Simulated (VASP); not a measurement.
# Adsorption of H2Se on the (1 1 1) face of GaSb, part 3 of 7

Wanted: the adsorption energy and geometry of H2Se on the (1 1 1) face of GaSb. The molecule starts over a hollow site, tilted. The start is a cell from a database of measured crystal structures.

VASP 6.6.1, plane waves and PAW; the level of theory is named at each step.

So far. Step 2 (Surface relaxation): The run ended after 11 ionic steps, 0.352 eV below its first step, once the forces on the free atoms met EDIFFG = -0.03. Step 3 (Potential and states of the slab): The vacuum levels are read from the flat parts of the potential; the two faces differ by 1.52 eV, the step that the slab's dipole of -0.546 e·Å makes.

The database entry behind the starting cell differs from later determinations by our own check (about 0.4 % long), so it need not match the best structure at ambient conditions.

## Step 4: The free molecule

This step: PBE; plane waves and PAW (Se, H) (VASP 6.6.1).

System of this step: H2Se. The cell holds 3 atoms: 1 Se and 2 H. Cell: a = 13.000 Å, b = 13.500 Å, c = 14.000 Å, α = 90.0°, β = 90.0°, γ = 90.0°. Vacuum lies along a, b and c.

The adsorption energy needs the molecule on its own, relaxed in a large box with the same cutoff and functional.

Input file INCAR:

```
SYSTEM = H2Se
PREC = Normal
ENCUT = 300
EDIFF = 1E-05
NELM = 120
ISMEAR = 0
SIGMA = 0.01
LREAL = Auto
ALGO = Fast
GGA = PE
NBANDS = 10
LORBIT = 11
LWAVE = .FALSE.
LCHARG = .FALSE.
NCORE = 4
IBRION = 2
NSW = 40
ISIF = 2
EDIFFG = -0.03
POTIM = 0.4
MAXMIX = 40
ISYM = 0
```

Input file POSCAR:

```
H2Se
1.0
   13.0000000000      0.0000000000      0.0000000000
    0.0000000000     13.5000000000      0.0000000000
    0.0000000000      0.0000000000     14.0000000000
Se H
1 2
Direct
    0.5522652300      0.4591897600      0.5138785800
    0.4477347700      0.4809786100      0.5605785700
    0.5334303700      0.5408102400      0.4394214300
```

Input file KPOINTS:

```
Automatic mesh
0
Gamma
1 1 1
0 0 0
```

The projector-augmented-wave data sets are Se and H (PBE family, release 64).

On the command line:

```console
> mpirun -np 4 vasp_gam
```

Output:

```text
[banner, memory and clock lines left out]
running    4 mpi-ranks, on    1 nodes
 distrk:  each k-point on    4 cores,    1 groups
 distr:  one band on    4 cores,    1 groups

 POSCAR found type information on POSCAR SeH
 POSCAR found :  2 types and       3 ions
|                                                                             |
|               ----> ADVICE to this user running VASP <----                  |
|                                                                             |
|     You have a (more or less) 'small supercell' and for smaller cells       |
|     it is recommended to use the reciprocal-space projection scheme!        |
|     The real-space optimization is not efficient for small cells and it     |
|     is also less accurate ...                                               |
|     Therefore, set LREAL=.FALSE. in the INCAR file.                         |
|                                                                             |

 LDA part: xc-table for (Slater+PW92), standard interpolation
 POSCAR, INCAR and KPOINTS ok, starting setup
 FFT: planning ... GRIDC
 FFT: planning ... GRID_SOFT
 FFT: planning ... GRID
 WAVECAR not read
 entering main loop
       N       E                     dE             d eps       ncg     rms          rms(c)
DAV:   1     0.416532426342E+02    0.41653E+02   -0.11540E+03    28   0.223E+02
DAV:   2     0.480980177243E+01   -0.36843E+02   -0.36800E+02    20   0.638E+01
DAV:   3    -0.952382202353E+01   -0.14334E+02   -0.14332E+02    32   0.388E+01
DAV:   4    -0.103306241830E+02   -0.80680E+00   -0.80679E+00    24   0.756E+00
DAV:   5    -0.103426349292E+02   -0.12011E-01   -0.12010E-01    32   0.117E+00    0.545E+00
RMM:   6    -0.101375929975E+02    0.20504E+00   -0.11161E-01    20   0.147E+00    0.316E+00
RMM:   7    -0.100239364223E+02    0.11366E+00   -0.26390E-01    20   0.232E+00    0.324E-01
RMM:   8    -0.100227392748E+02    0.11971E-02   -0.20334E-02    20   0.759E-01    0.142E-01
RMM:   9    -0.100235393201E+02   -0.80005E-03   -0.33745E-03    20   0.312E-01    0.776E-02
RMM:  10    -0.100286862570E+02   -0.51469E-02   -0.56096E-03    20   0.320E-01    0.960E-02
RMM:  11    -0.100286449595E+02    0.41298E-04   -0.77173E-04    20   0.125E-01    0.506E-02
RMM:  12    -0.100303334162E+02   -0.16885E-02   -0.68122E-04    20   0.103E-01    0.209E-02
RMM:  13    -0.100318747648E+02   -0.15413E-02   -0.58122E-04    20   0.891E-02    0.181E-02
RMM:  14    -0.100327632173E+02   -0.88845E-03   -0.23608E-04    20   0.484E-02    0.625E-03
RMM:  15    -0.100329765896E+02   -0.21337E-03   -0.59495E-05    18   0.251E-02    0.543E-03
RMM:  16    -0.100331157416E+02   -0.13915E-03   -0.23975E-05    17   0.170E-02    0.163E-03
RMM:  17    -0.100331594694E+02   -0.43728E-04   -0.89291E-06    17   0.870E-03    0.169E-03
RMM:  18    -0.100331762842E+02   -0.16815E-04   -0.21029E-06    13   0.486E-03    0.954E-04
RMM:  19    -0.100331847994E+02   -0.85151E-05   -0.91721E-07    14   0.460E-03
   1 F= -.10033185E+02 E0= -.10033185E+02  d E =-.100332E+02
 curvature:   0.00 expect dE= 0.000E+00 dE for cont linesearch  0.000E+00
 trial: gam= 0.00000 g(F)=  0.132E+00 g(S)=  0.000E+00 ort = 0.000E+00 (trialstep = 0.100E+01)
 search vector abs. value=  0.132E+00
 bond charge predicted
       N       E                     dE             d eps       ncg     rms          rms(c)
DAV:   1    -0.100661699561E+02   -0.32994E-01   -0.37728E+00    24   0.110E+01    0.115E+00
RMM:   2    -0.100617884194E+02    0.43815E-02   -0.12247E-01    20   0.203E+00    0.573E-01
RMM:   3    -0.100698714922E+02   -0.80831E-02   -0.18278E-02    20   0.821E-01    0.149E-01
RMM:   4    -0.100710573407E+02   -0.11858E-02   -0.21250E-03    20   0.299E-01    0.796E-02
RMM:   5    -0.100733861306E+02   -0.23288E-02   -0.42387E-04    20   0.136E-01    0.363E-02
RMM:   6    -0.100733619322E+02    0.24198E-04   -0.12526E-04    20   0.694E-02    0.229E-02
RMM:   7    -0.100735204657E+02   -0.15853E-03   -0.61589E-05    20   0.423E-02    0.407E-03
RMM:   8    -0.100736111547E+02   -0.90689E-04   -0.15217E-05    17   0.208E-02    0.398E-03
RMM:   9    -0.100736439684E+02   -0.32814E-04   -0.31393E-06    16   0.882E-03    0.166E-03
RMM:  10    -0.100736708260E+02   -0.26858E-04   -0.20269E-06    15   0.678E-03    0.641E-04
RMM:  11    -0.100736768952E+02   -0.60692E-05   -0.70442E-07    14   0.419E-03
   2 F= -.10073677E+02 E0= -.10073677E+02  d E =-.404921E-01
[...]
3 F= -.10082167E+02 E0= -.10082167E+02  d E =-.489818E-01
[...]
4 F= -.10082147E+02 E0= -.10082147E+02  d E =-.489623E-01
[...]
5 F= -.10083427E+02 E0= -.10083427E+02  d E =-.127987E-02
[...]
6 F= -.10085477E+02 E0= -.10085477E+02  d E =-.332986E-02
[...]
7 F= -.10085567E+02 E0= -.10085567E+02  d E =-.342034E-02
[...]
8 F= -.10085527E+02 E0= -.10085527E+02  d E =0.402146E-04
 trial-energy change:    0.000040  1 .order    0.000065   -0.000251    0.000380
 step:   0.6584(harm=  0.6584)  dis= 0.00076  next Energy=   -10.085617 (dE=-0.499E-04)
 bond charge predicted
       N       E                     dE             d eps       ncg     rms          rms(c)
DAV:   1    -0.100856197948E+02   -0.10244E-03   -0.45022E-03    20   0.379E-01    0.421E-02
RMM:   2    -0.100856332106E+02   -0.13416E-04   -0.15328E-04    20   0.741E-02    0.865E-03
RMM:   3    -0.100856352675E+02   -0.20569E-05   -0.20154E-05    18   0.280E-02
   9 F= -.10085635E+02 E0= -.10085635E+02  d E =-.678356E-04
 curvature:  -0.33 expect dE=-0.141E-05 dE for cont linesearch -0.124E-05
 trial: gam=-0.12770 g(F)=  0.430E-05 g(S)=  0.000E+00 ort = 0.239E-04 (trialstep = 0.146E+01)
 search vector abs. value=  0.665E-06
 reached required accuracy - stopping structural energy minimisation
```

It took 18 s on 4 MPI ranks of Intel Xeon 6975P-C (Granite Rapids), shared host; peak memory 0.85 GiB.

Parts of OUTCAR (step 4):

```text
 Found      1 irreducible k-points:

   k-points           NKPTS =      1   k-points in BZ     NKDIM =      1   number of bands    NBANDS=     10

   dimension x,y,z NGX =    56 NGY =   60 NGZ =   60
   dimension x,y,z NGXF=   112 NGYF=  120 NGZF=  120

   ENCUT  =  300.0 eV  22.05 Ry    4.70 a.u.  18.36 19.07 19.77*2*pi/ulx,y,z

   NELECT =       8.0000    total number of electrons

 E-fermi :  -5.7716

 k-point     1 :       0.0000    0.0000    0.0000
  band No.  band energies     occupation
      1     -18.1277      2.00000
      2     -10.1452      2.00000
      3      -8.7894      2.00000
      4      -5.8303      2.00000
      5      -1.0507      0.00000
      6      -0.9217      0.00000
      7       0.1667      0.00000
      8       0.4839      0.00000
      9       0.5829      0.00000
    ...

  Total       -0.3135289     -0.3149810     -0.3107688     -0.0055473     -0.0109828     -0.0090183
  in kB       -0.2044480     -0.2053950     -0.2026483     -0.0036173     -0.0071617     -0.0058807
  external PRESSURE =      -0.2041638 kB  Pullay stress =       0.0000000 kB

  energy-cutoff  :      300.00
  volume of cell :     2457.00
      direct lattice vectors                 reciprocal lattice vectors
    13.000000000  0.000000000  0.000000000     0.076923077  0.000000000  0.000000000
     0.000000000 13.500000000  0.000000000     0.000000000  0.074074074  0.000000000
     0.000000000  0.000000000 14.000000000     0.000000000  0.000000000  0.071428571

 POSITION                                       TOTAL-FORCE (eV/Angst)
 -----------------------------------------------------------------------------------
      7.16317      6.21365      7.19055         0.006771     -0.004199      0.002624
      5.84989      6.50132      7.81768        -0.004694      0.001750     -0.000274
      6.92153      7.27824      6.18607        -0.002076      0.002450     -0.002350
 -----------------------------------------------------------------------------------
    total drift:                                0.004749     -0.001194      0.001937

  FREE ENERGIE OF THE ION-ELECTRON SYSTEM (eV)
  ---------------------------------------------------
  free  energy   TOTEN  =       -10.0856352675 eV

  energy  without entropy=      -10.0856352675  energy(sigma->0) =      -10.08563527

 total charge
# of ion       s       p       d       tot
------------------------------------------
    1        1.457   2.404   0.056   3.917
    2        0.530   0.022   0.000   0.552
    3        0.530   0.022   0.000   0.552
--------------------------------------------------
tot          2.516   2.449   0.056   5.021

[... 1 part as in an earlier step ...]

[... 3 further parts left out ...]
```

CONTCAR:

```
H2Se
   1.00000000000000
    13.0000000000000000    0.0000000000000000    0.0000000000000000
     0.0000000000000000   13.5000000000000000    0.0000000000000000
     0.0000000000000000    0.0000000000000000   14.0000000000000000
  Se              H
     1     2
Direct
     0.5510132225642045    0.4602704265006983    0.5136108906096475
     0.4499918503154200    0.4815794899422702    0.5584057011068002
     0.5324252971203735    0.5391286935570326    0.4418619882835488
```

Step by step:

```
step  energy less that of the first step (eV)  largest force (eV/Å)
   1                                   0.0000                1.2730
   2                                  -0.0405                0.7038
   3                                  -0.0490                0.1249
   4                                  -0.0490                0.1194
   5                                  -0.0502                0.1035
   6                                  -0.0523                0.0640
   7                                  -0.0524                0.0450
   8                                  -0.0523                0.0695
   9                                  -0.0525                0.0084
```

The atoms that moved most (Å):

```
atom      dx      dy      dz  length
  H3  -0.013  -0.023   0.034   0.043
  H2   0.029   0.008  -0.030   0.043
 Se1  -0.016   0.015  -0.004   0.022
```

The relaxed structure:

```xyz
3
Lattice="13.0000 0.0000 0.0000 0.0000 13.5000 0.0000 0.0000 0.0000 14.0000" Properties=species:S:1:pos:R:3
Se    7.1632    6.2137    7.1906
H     5.8499    6.5013    7.8177
H     6.9215    7.2782    6.1861
```

Numbers from this step:

```
electronic cycles                                     : 58
electrons                                             : 8
free energy (TOTEN)                                   : -10.09 eV
gap between the highest filled and lowest empty level : 4.780 eV
```

The run ended after 9 ionic steps, 0.052 eV below its first step, once the forces on the free atoms met EDIFFG = -0.03.

Energy at zero smearing: -10.08564 eV.

[end of part 3 of 7]

[Lines on the potential files, build, host, timing and source positions are cut from VASP's logs without a mark.]

[Logs are printed without paths, hosts, clocks, repeated set-up lines and the standing remarks that a program may print on its own settings, such as how far it seeks lower states.]

[Hosts, paths, dates, database ids (printed as entryN), source tags and the programs' standing remarks are cut or masked in the printed files.]

[Runs that stopped without an error message from VASP are left out.]

[In band tables of VASP the shares of atoms and orbitals are scaled to a sum of 1 inside the atoms' spheres.]
